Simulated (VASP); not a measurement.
# TaAl3 (I4/mmm) in VASP: a series of runs, part 2 of 3

VASP 6.6.1.

### Step 3. Single point, r2SCAN (biaxial strain in the a-b plane: +1.5 %, then relaxed in part)

Input file POSCAR:

```
TaAl3
1.0
    3.8935784713      0.0000000000      0.0000000000
    0.0000000000      3.8935784713      0.0000000000
    0.0000000000      0.0000000000      8.4549813361
Ta Al
2 6
Direct
    0.5000000000      0.5000000000      0.0000000000
    0.0000000000      0.0000000000      0.5000000000
    0.0000000000      0.0000000000      0.0000000000
    0.0000000000      0.5000000000      0.2500000000
    0.5000000000      0.0000000000      0.2500000000
    0.5000000000      0.5000000000      0.5000000000
    0.5000000000      0.0000000000      0.7500000000
    0.0000000000      0.5000000000      0.7500000000
```

Input file INCAR.step1:

```
SYSTEM = TaAl3
ALGO = Normal
EDIFF = 1E-4
ENCUT = 520
GGA = PE
ISMEAR = 0
LASPH = .True.
LCHARG = .False.
LREAL = .False.
LWAVE = .True.
NBANDS = 30
NELM = 100
PREC = Accurate
SIGMA = 0.1
```

Input file INCAR.step2:

```
SYSTEM = TaAl3
ALGO = Normal
EDIFF = 1E-6
ENCUT = 520
ISIF = 2
ISMEAR = 0
ISTART = 1
LASPH = .True.
LCHARG = .False.
LMIXTAU = .True.
LREAL = .False.
LWAVE = .False.
METAGGA = R2SCAN
NBANDS = 30
NELM = 100
PREC = Accurate
SIGMA = 0.1
```

Input file KPOINTS:

```
k-points
0
Gamma
  10 10 4
  0 0 0
```

Potentials or basis: VASP PAW PBE potentials, release 64 (Ta_pv, Al).

Launch:

```bash
cat potpaw_PBE.64/Ta_pv/POTCAR potpaw_PBE.64/Al/POTCAR > POTCAR
cp INCAR.step1 INCAR
mpirun -np 1 vasp_std > vasp.out
cp INCAR.step2 INCAR
mpirun -np 1 vasp_std > vasp.out
```

Wall time 11 min (1 thread of Intel Xeon 6975P-C, shared host); peak memory 0.38 GiB.

The run converged. Its results:

* Free energy: -140.5040 eV
* Pressure: -3.4 GPa
* Band gap on the k mesh: zero (bands 20 and 21 overlap by 0.34 eV)

Stress tensor (GPa, compression positive):
```
-5.06  0.00  0.00
 0.00 -5.06  0.00
 0.00  0.00 -0.21
```

Levels at points of the mesh, in eV from the Fermi level:
```tsv
k point	band 18	band 19	band 20	band 21	band 22	band 23
(0.00, 0.00, 0.00)	-1.30	-0.04	-0.04	0.09	0.33	1.16
(0.50, 0.00, 0.00)	-1.65	-0.75	-0.75	1.77	1.77	2.24
(0.50, 0.50, 0.00)	-3.40	-2.17	-2.17	1.24	1.24	2.31
(0.00, 0.00, 0.50)	-0.90	0.21	0.21	0.67	0.67	0.67
(0.50, 0.00, 0.50)	-1.24	-0.38	-0.38	1.55	1.55	1.80
(0.50, 0.50, 0.50)	-2.81	-1.67	-1.67	-0.13	-0.13	1.65
```

Caveat: the cell differs from its parent crystal (biaxial strain in the a-b plane: +1.5 %, then relaxed in part); the cell stands under tension; the PAW data sets were made with another functional, which shifts forces and pressure a little; spin-orbit coupling is left out, which moves the levels of the heavy elements.

### Step 4. Single point, r2SCAN (biaxial strain in the a-b plane: +3.0 %)

Changes to POSCAR since step 3:

```diff
@@ -2,5 +2,5 @@
 1.0
-    3.8935784713      0.0000000000      0.0000000000
-    0.0000000000      3.8935784713      0.0000000000
-    0.0000000000      0.0000000000      8.4549813361
+    3.9511190399      0.0000000000      0.0000000000
+    0.0000000000      3.9511190399      0.0000000000
+    0.0000000000      0.0000000000      8.3511023717
 Ta Al
```

Input file INCAR.step1:

```
PREC     = Accurate       # precision mode
ENCUT    = 520            # plane-wave cutoff, eV
ISMEAR   = 0              # smearing method
SIGMA    = 0.1            # smearing width, eV
LREAL    = False          # projectors in reciprocal space
LASPH    = True           # aspherical terms in the spheres
NELM     = 100            # most SCF steps
NBANDS   = 30             # bands
GGA      = PE             # functional
ALGO     = Normal         # electronic algorithm
EDIFF    = 1E-4           # SCF threshold, eV
LWAVE    = True           # write WAVECAR
LCHARG   = False          # write CHGCAR
```

Input file INCAR.step2:

```
PREC     = Accurate       # precision mode
ENCUT    = 520            # plane-wave cutoff, eV
EDIFF    = 1E-6           # SCF threshold, eV
ISMEAR   = 0              # smearing method
SIGMA    = 0.1            # smearing width, eV
LREAL    = False          # projectors in reciprocal space
LASPH    = True           # aspherical terms in the spheres
NELM     = 100            # most SCF steps
ALGO     = Normal         # electronic algorithm
ISIF     = 2              # what is computed and relaxed
LWAVE    = False          # write WAVECAR
LCHARG   = False          # write CHGCAR
METAGGA  = R2SCAN         # meta-GGA
LMIXTAU  = True         
NBANDS   = 30             # bands
ISTART   = 1
```

Input file KPOINTS:

```
regular mesh
0
Gamma
  10 10 4
```

Potentials or basis: VASP PAW PBE potentials, release 64 (Ta_pv, Al).

Launch:

```bash
cat potpaw_PBE.64/Ta_pv/POTCAR potpaw_PBE.64/Al/POTCAR > POTCAR
cp INCAR.step1 INCAR
mpirun -np 1 vasp_std > vasp.out
cp INCAR.step2 INCAR
mpirun -np 1 vasp_std > vasp.out
```

OUTCAR:

```text
PREC = Accurate
   ENCUT = 520
   EDIFF = 1E-6
   ISMEAR = 0
   LREAL = False
   LASPH = True
   NELM = 100
   ISIF = 2
   METAGGA = R2SCAN
   ISTART = 1

 ion  position               nearest neighbor table
   1  0.500  0.500  0.000-   3 2.79   3 2.79   3 2.79   3 2.79   8 2.87   4 2.87   5 2.87   7 2.87
                             5 2.87   4 2.87   8 2.87   7 2.87
   2  0.000  0.000  0.500-   6 2.79   6 2.79   6 2.79   6 2.79   8 2.87   4 2.87   5 2.87   8 2.87
                             5 2.87   4 2.87   7 2.87   7 2.87
   3  0.000  0.000  0.000-   1 2.79   1 2.79   1 2.79   1 2.79   8 2.87   4 2.87   4 2.87   8 2.87
[... 1030 lines left out ...]
  Total       -7.2131776     -7.2131776      1.1772041      0.0000000      0.0000000      0.0000000
  in kB      -88.6447810    -88.6447810     14.4669938      0.0000000      0.0000000      0.0000000
  external PRESSURE =     -54.2741894 kB  Pullay stress =       0.0000000 kB

 VOLUME and BASIS-vectors are now :
 -----------------------------------------------------------------------------
  energy-cutoff  :      520.00
  volume of cell :      130.37
      direct lattice vectors                 reciprocal lattice vectors
     3.951119040  0.000000000  0.000000000     0.253092855  0.000000000  0.000000000
     0.000000000  3.951119040  0.000000000     0.000000000  0.253092855  0.000000000
     0.000000000  0.000000000  8.351102372     0.000000000  0.000000000  0.119744670

 POSITION                                       TOTAL-FORCE (eV/Angst)
 -----------------------------------------------------------------------------------
      1.97556      1.97556      0.00000        -0.000000     -0.000000      0.000000
      0.00000      0.00000      4.17555         0.000000      0.000000      0.000000
      0.00000      0.00000      0.00000         0.000000      0.000000     -0.000000
      0.00000      1.97556      2.08778         0.000000      0.000000     -0.000000
      1.97556      0.00000      2.08778         0.000000      0.000000      0.000000
      1.97556      1.97556      4.17555         0.000000      0.000000     -0.000000
      1.97556      0.00000      6.26333         0.000000      0.000000     -0.000000
      0.00000      1.97556      6.26333         0.000000      0.000000     -0.000000
 -----------------------------------------------------------------------------------
    total drift:                                0.000000      0.000000      0.000000

  FREE ENERGIE OF THE ION-ELECTRON SYSTEM (eV)
  ---------------------------------------------------
  free  energy   TOTEN  =      -140.3312939888 eV

  energy  without entropy=     -140.3249150633  energy(sigma->0) =     -140.32810453
```

OUTCAR.step1:

```text
PREC = Accurate
   ENCUT = 520
   ISMEAR = 0
   LREAL = False
   LASPH = True
[... 1059 lines left out ...]
      1.97556      0.00000      2.08778         0.000000      0.000000     -0.000000
      1.97556      1.97556      4.17555        -0.000000      0.000000      0.000000
      1.97556      0.00000      6.26333         0.000000      0.000000     -0.000000
      0.00000      1.97556      6.26333         0.000000      0.000000      0.000000
 -----------------------------------------------------------------------------------
    total drift:                                0.000000      0.000000      0.000000

  FREE ENERGIE OF THE ION-ELECTRON SYSTEM (eV)
  ---------------------------------------------------
  free  energy   TOTEN  =       -48.4740173943 eV

  energy  without entropy=      -48.4671469129  energy(sigma->0) =      -48.47058215
```

Run time: 12 min. Hardware: 1 thread of Intel Xeon 6975P-C, shared host; peak memory 0.38 GiB.

What came out:

* Free energy: -140.3313 eV
* Pressure: -5.4 GPa
* Band gap on the k mesh: zero (bands 20 and 21 overlap by 0.28 eV)

Stress tensor (GPa, compression positive):
```
-8.86  0.00  0.00
 0.00 -8.86  0.00
 0.00  0.00  1.45
```

Caveat: the cell differs from its parent crystal (biaxial strain in the a-b plane: +3.0 %); the stress differs along the axes, from -9 to 1 GPa; the PAW data sets were made with another functional, which shifts forces and pressure a little; spin-orbit coupling is left out, which moves the levels of the heavy elements.

### Step 5. Single point, r2SCAN (biaxial strain in the a-b plane: +3.0 %, then relaxed in part)

Changes to POSCAR since step 4:

```diff
@@ -4,3 +4,3 @@
     0.0000000000      3.9511190399      0.0000000000
-    0.0000000000      0.0000000000      8.3511023717
+    0.0000000000      0.0000000000      8.4015941918
 Ta Al
```

Input file INCAR.step1:

```
SYSTEM = TaAl3
PREC = Accurate
ENCUT = 520
ISMEAR = 0
SIGMA = 0.1
LREAL = .False.
LASPH = .True.
NELM = 100
NBANDS = 30
GGA = PE
ALGO = Normal
EDIFF = 1E-4
LWAVE = .True.
LCHARG = .False.
```

Input file INCAR.step2:

```
SYSTEM = TaAl3
PREC = Accurate
ENCUT = 520
EDIFF = 1E-6
ISMEAR = 0
SIGMA = 0.1
LREAL = .False.
LASPH = .True.
NELM = 100
ALGO = Normal
ISIF = 2
LWAVE = .False.
LCHARG = .True.
METAGGA = R2SCAN
LMIXTAU = .True.
LELF = .True.
LVHAR = .True.
NBANDS = 30
ISTART = 1
```

Input file KPOINTS:

```
Automatic mesh
0
Gamma
  10 10 4
  0 0 0
```

Potentials or basis: VASP PAW PBE potentials, release 64 (Ta_pv, Al).

Launch:

```bash
cat potpaw_PBE.64/Ta_pv/POTCAR potpaw_PBE.64/Al/POTCAR > POTCAR
cp INCAR.step1 INCAR
mpirun -np 1 vasp_std > vasp.out
cp INCAR.step2 INCAR
mpirun -np 1 vasp_std > vasp.out
```

OUTCAR:

```text
SYSTEM = TaAl3
   PREC = Accurate
   ENCUT = 520
   EDIFF = 1E-6
   ISMEAR = 0
   LREAL = .False.
   LASPH = .True.
   NELM = 100
   ISIF = 2
   METAGGA = R2SCAN
   ISTART = 1

 ion  position               nearest neighbor table
   1  0.500  0.500  0.000-   3 2.79   3 2.79   3 2.79   3 2.79   8 2.88   4 2.88   5 2.88   7 2.88
                             5 2.88   4 2.88   8 2.88   7 2.88
   2  0.000  0.000  0.500-   6 2.79   6 2.79   6 2.79   6 2.79   8 2.88   4 2.88   5 2.88   8 2.88
                             5 2.88   4 2.88   7 2.88   7 2.88
   3  0.000  0.000  0.000-   1 2.79   1 2.79   1 2.79   1 2.79   8 2.88   4 2.88   4 2.88   8 2.88
[... 1031 lines left out ...]
  in kB      -91.8216644    -91.8216644     -1.9706659      0.0000000     -0.0000000      0.0000000
  external PRESSURE =     -61.8713316 kB  Pullay stress =       0.0000000 kB

 VOLUME and BASIS-vectors are now :
 -----------------------------------------------------------------------------
  energy-cutoff  :      520.00
  volume of cell :      131.16
      direct lattice vectors                 reciprocal lattice vectors
     3.951119040  0.000000000  0.000000000     0.253092855  0.000000000  0.000000000
     0.000000000  3.951119040  0.000000000     0.000000000  0.253092855  0.000000000
     0.000000000  0.000000000  8.401594192     0.000000000  0.000000000  0.119025030

 POSITION                                       TOTAL-FORCE (eV/Angst)
 -----------------------------------------------------------------------------------
      1.97556      1.97556      0.00000         0.000000      0.000000      0.000000
      0.00000      0.00000      4.20080        -0.000000     -0.000000     -0.000000
      0.00000      0.00000      0.00000        -0.000000     -0.000000     -0.000000
      0.00000      1.97556      2.10040        -0.000000     -0.000000     -0.000000
      1.97556      0.00000      2.10040        -0.000000     -0.000000     -0.000000
      1.97556      1.97556      4.20080        -0.000000     -0.000000      0.000000
      1.97556      0.00000      6.30120        -0.000000     -0.000000     -0.000000
      0.00000      1.97556      6.30120        -0.000000     -0.000000     -0.000000
 -----------------------------------------------------------------------------------
    total drift:                                0.000000      0.000000      0.000000

  FREE ENERGIE OF THE ION-ELECTRON SYSTEM (eV)
  ---------------------------------------------------
  free  energy   TOTEN  =      -140.3342676845 eV

  energy  without entropy=     -140.3279846825  energy(sigma->0) =     -140.33112618
```

OSZICAR.step1:

```text
N       E                     dE             d eps       ncg     rms          rms(c)
DAV:   1     0.203148148453E+03    0.20315E+03   -0.18439E+04  3900   0.117E+03
DAV:   2    -0.406843418495E+02   -0.24383E+03   -0.23666E+03  4458   0.275E+02
DAV:   3    -0.499065290162E+02   -0.92222E+01   -0.89020E+01  4890   0.466E+01
DAV:   4    -0.500798823615E+02   -0.17335E+00   -0.17283E+00  4678   0.628E+00
DAV:   5    -0.500830409440E+02   -0.31586E-02   -0.31580E-02  4710   0.967E-01    0.187E+01
DAV:   6    -0.486897753659E+02    0.13933E+01   -0.61930E+00  4516   0.112E+01    0.789E+00
DAV:   7    -0.485289003120E+02    0.16088E+00   -0.50156E-01  4362   0.283E+00    0.352E+00
DAV:   8    -0.484910656814E+02    0.37835E-01   -0.60529E-02  4642   0.148E+00    0.465E-01
DAV:   9    -0.484905834853E+02    0.48220E-03   -0.74072E-03  4850   0.338E-01    0.173E-01
DAV:  10    -0.484902320649E+02    0.35142E-03   -0.10486E-03  4498   0.147E-01    0.629E-02
DAV:  11    -0.484902061087E+02    0.25956E-04   -0.18567E-04  3198   0.503E-02
   1 F= -.48490206E+02 E0= -.48486786E+02  d E =-.683999E-02
```

Run time: 12 min. Hardware: 1 thread of Intel Xeon 6975P-C, shared host; peak memory 0.38 GiB.

Results:

```
Free energy            : -140.3343 eV
Pressure               : -6.2 GPa
Band gap on the k mesh : zero (bands 20 and 21 overlap by 0.30 eV)
```

Caveat: the cell differs from its parent crystal (biaxial strain in the a-b plane: +3.0 %, then relaxed in part); the stress differs along the axes, from -9 to -0 GPa; the PAW data sets were made with another functional, which shifts forces and pressure a little; spin-orbit coupling is left out, which moves the levels of the heavy elements.

(Part 2 of 3 ends here.)
